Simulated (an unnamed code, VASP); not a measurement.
# ZnS: VASP beside the unnamed code, part 3 of 3

Aim: how closely do two programs agree when they are given the same cell, functional and k mesh? The cell is taken from a series of runs on this material, whose earlier steps may have relaxed, scaled, displaced or heated it; both programs get it as it stands.

VASP 6.6.1 and the unnamed code.

So far: Set-up; the unnamed code: zone-centre phonons, PBE, pair 1; VASP: zone-centre phonons, PBE, pair 1; Side by side.

## (5) VASP: zone-centre phonons, PBE, pair 2

Level of this step: PBE; plane waves and PAW (S, Zn) (VASP).

Second derivatives magnify differences that forces hide, and they need a tight electronic threshold. The cell compared in this pair holds 38.10 Å³, against 40.33 Å³ for the pair before.

The input, INCAR:

```
SYSTEM = ZnS
PREC = Accurate
ENCUT = 500
EDIFF = 1E-08
NELM = 120
ISMEAR = 0
SIGMA = 0.01
LREAL = .FALSE.
ALGO = Normal
GGA = PE
NBANDS = 15
LORBIT = 11
LWAVE = .FALSE.
LCHARG = .FALSE.
ISIF = 2
IBRION = 8
LEPSILON = .TRUE.
LASPH = .TRUE.
GGA_COMPAT = .FALSE.
EFERMI = MIDGAP
KPAR = 2
```

The input, POSCAR:

```
ZnS
1.0
    0.1182692258      2.7312268499      2.7312268499
    2.7312268499      0.1182692258      2.7312268499
    2.7312268499      2.7312268499      0.1182692258
S Zn
1 1
Direct
    0.9959273360      0.9959273360      0.9959273360
    0.7540726640      0.7540726640      0.7540726640
```

The input, KPOINTS:

```
Automatic mesh
0
Gamma
12 12 12
0 0 0
```

The projector-augmented-wave data sets are S and Zn (PBE family, release 64).

Launch:

```console
> mpirun -np 2 vasp_std
```

Numbers of over 12 decimals in the logs are rounded to 6 here.

The program printed:

```text
[... set-up lines as in an earlier step ...]
 entering main loop
       N       E                     dE             d eps       ncg     rms          rms(c)
DAV:   1     0.811216862758E+02    0.81122E+02   -0.84847E+03  5670   0.140E+03
DAV:   2    -0.207957131844E+01   -0.83201E+02   -0.77976E+02  6384   0.262E+02
DAV:   3    -0.717285258730E+01   -0.50933E+01   -0.50682E+01  7168   0.623E+01
DAV:   4    -0.722417183059E+01   -0.51319E-01   -0.51304E-01  6881   0.658E+00
[...]
DAV:  12    -0.678696469625E+01   -0.85420E-06   -0.35594E-06  6678   0.133E-02    0.296E-03
DAV:  13    -0.678696489888E+01   -0.20263E-06   -0.49349E-07  6603   0.736E-03    0.132E-03
DAV:  14    -0.678696490002E+01   -0.11441E-08   -0.55444E-08  7168   0.222E-03
   1 F= -.67869649E+01 E0= -.67869649E+01  d E =0.000000E+00
 Linear response reoptimize wavefunctions to high precision
DAV:   1    -0.678696490969E+01   -0.96670E-08   -0.16376E-08  6230   0.107E-03
DAV:   2    -0.678696490972E+01   -0.30013E-10   -0.35544E-10  5180   0.170E-04
 Linear response G [H, r] |phi>, progress :
  Direction:   1
[...]
RMM:  12    -0.105664796129E+00    0.37943E-08   -0.35927E-09 24093   0.952E-06    0.150E-06
 first order change of Fermi-energy  -0.14866E+00
 force on displaced ion       1 direction 1 :  -6.470   0.069   0.069
 Born effective charge ion    1 direction 1 :  -1.971  -0.058  -0.058
 Linear response progress:
  Degree of freedom:   2/  2
       N       E                     dE             d eps       ncg     rms          rms(c)
RMM:   1    -0.211443142327E+00   -0.21144E+00   -0.38505E-03 20121   0.211E+00
RMM:   2    -0.209462723975E+00    0.19804E-02   -0.29420E-03 22975   0.444E-01    0.119E-01
RMM:   3    -0.209216309006E+00    0.24641E-03   -0.60361E-05 27164   0.646E-02    0.704E-02
RMM:   4    -0.208869726235E+00    0.34658E-03   -0.13043E-05 26580   0.291E-02    0.325E-03
[...]
RMM:  10    -0.208858984049E+00   -0.12281E-07   -0.11340E-09 28636   0.239E-05    0.376E-06
RMM:  11    -0.208859008395E+00   -0.24345E-07    0.50018E-10 27834   0.132E-05    0.123E-06
RMM:  12    -0.208859010818E+00   -0.24235E-08   -0.12830E-11 22411   0.694E-06    0.397E-07
 first order change of Fermi-energy   0.14918E+00
 force on displaced ion       2 direction 1 :  -6.467   0.058   0.058
 Born effective charge ion    2 direction 1 :   1.971   0.058   0.058
 Born effective charges drift removed
 Linear response finished
```

From OUTCAR (step 5):

```text
  Total        1.0771062      1.0771062      1.0771062     -0.5163958     -0.5163958     -0.5163958
  in kB       45.2912096     45.2912096     45.2912096    -21.7139119    -21.7139119    -21.7139119
  external PRESSURE =      45.2912096 kB  Pullay stress =       0.0000000 kB

 POSITION                                       TOTAL-FORCE (eV/Angst)
 -----------------------------------------------------------------------------------
      5.55799      5.55799      5.55799        -0.000537     -0.000537     -0.000537
      4.20827      4.20827      4.20827         0.000537      0.000537      0.000537
 -----------------------------------------------------------------------------------
    total drift:                               -0.000005     -0.000005     -0.000003

 MACROSCOPIC STATIC DIELECTRIC TENSOR (including local field effects in DFT)
 ------------------------------------------------------
           5.958527     0.132129     0.132129
           0.132129     5.958527     0.132129
           0.132129     0.132129     5.958527
 ------------------------------------------------------

 MACROSCOPIC STATIC DIELECTRIC TENSOR IONIC CONTRIBUTION
 ------------------------------------------------------
           2.860686     0.200383     0.200383
           0.200383     2.860686     0.200383
           0.200383     0.200383     2.860686
 ------------------------------------------------------

[... 2 further parts left out ...]
```

## (6) the unnamed code: zone-centre phonons, PBE, pair 2

The same cell, functional and mesh now go to the unnamed code, which takes its cutoff from its data sets.

The cell is taken from a series of runs on this material, whose earlier steps may have relaxed, scaled, displaced or heated it; both programs get it as it stands.

The input, input.yaml:

```yaml
crystal:
  lattice:
    - [0.1182692258, 2.7312268499, 2.7312268499]
    - [2.7312268499, 0.1182692258, 2.7312268499]
    - [2.7312268499, 2.7312268499, 0.1182692258]
  atoms:
    - { symbol: S, position: [-0.004072664, -0.004072664, -0.004072664] }
    - { symbol: Zn, position: [0.754072664, 0.754072664, 0.754072664] }
kpoints:
  mp_grid: { grid: [12, 12, 12] }
hamiltonian:
  xc: pbe
  pseudopotentials: { kind: paw, paw: { folder: soft_1 } }
scf:
  occupations: { method: fixed }
output:
  eigenvalues: true
phonons:
  method: dfpt
  dielectric: true
  rigid_motions: translations
```

Launch:

```console
> dft run input.yaml --threads 4 --pin off --max-ram 10240MiB --backend cpu --events-out ev --progress --plain --runs-dir out
```

The program printed:

```text
[...]
Crystal: 2 atoms, lattice volume = 38.103 Å³
Basis set: ecut = 420 eV, 761 PW (Γ), exchange–correlation on 54×54×54 points (8 copies of the dense FFT grid, shifted against one another)
Bands: 13, of which v1, the nominal top of the filled ones, is band 9 counted from 1 (8 counted from 0)
Symmetry: 6 space group operations
k-points: 476 of 1728 (irreducible under 2 space group operations, time reversal used)
[...]
optical modes at Γ + LO–TO along q̂ = [1.0000, 0.0000, 0.0000]:
      ω (cm⁻¹)  modes    IR ((D/Å)²/amu)
[...]
optical modes at Γ + LO–TO along q̂ = [0.0000, 1.0000, 0.0000]:
      ω (cm⁻¹)  modes    IR ((D/Å)²/amu)
[...]
345.76      1             4.0971
  optical modes at Γ + LO–TO along q̂ = [0.0000, 0.0000, 1.0000]:
      ω (cm⁻¹)  modes    IR ((D/Å)²/amu)
        283.61      1             4.3248
        286.59      1             3.8531
        345.76      1             4.0971
[key lines of the parts left out:]
SCF converged after 9 iterations
Free energy (F): -4222.673151 eV
Fermi energy:    6.369171 eV
```

Run time: 48 s. Hardware: 4 threads of Arm Neoverse V1, shared host; peak memory 1.1 GiB.

## (7) Differences

Compared:

```tsv
quantity	unnamed code	VASP	difference
ε∞ xx	5.97	5.96	+0.20 %
ε∞ yy	5.97	5.96	+0.20 %
ε∞ zz	5.97	5.96	+0.20 %
Born charge of S1 (mean of the diagonal) (e)	-1.95	-1.97	+0.02
Born charge of Zn2 (mean of the diagonal) (e)	1.95	1.97	-0.02
optical mode 1 (cm⁻¹)	281.9	283.0	-0.39 %
optical mode 2 to 3 (cm⁻¹)	286.6	287.4	-0.27 %
```

Modes are paired by rising frequency, not by their patterns, so a pair may set unlike modes beside each other; they are those without the splitting of longitudinal modes.

## (8) Results

```json
{
  "r.m.s. difference of the optical zone-centre modes, each program's sorted by frequency (zone-centre phonons, PBE, pair 1)": "0.17 cm⁻¹",
  "r.m.s. difference of the optical zone-centre modes, each program's sorted by frequency (zone-centre phonons, PBE, pair 2)": "0.90 cm⁻¹"
}
```

In words: The r.m.s. difference of the optical zone-centre modes, each program's sorted by frequency is 0.17 cm⁻¹ (zone-centre phonons, PBE, pair 1). Such differences can come from data sets, numerical settings and the points named under the comparisons, not from the functional's error against experiment.

[Lines on the potential files, build, host, timing and source positions are cut from VASP's logs without a mark.]

[Logs are printed without paths, hosts, clocks, repeated set-up lines and the standing remarks that a program may print on its own settings, such as how far it seeks lower states.]

[Hosts, paths, dates, database ids (printed as entryN), source tags and the programs' standing remarks are cut or masked in the printed files.]

[VASP runs that did not converge can be left out without a line of their own.]
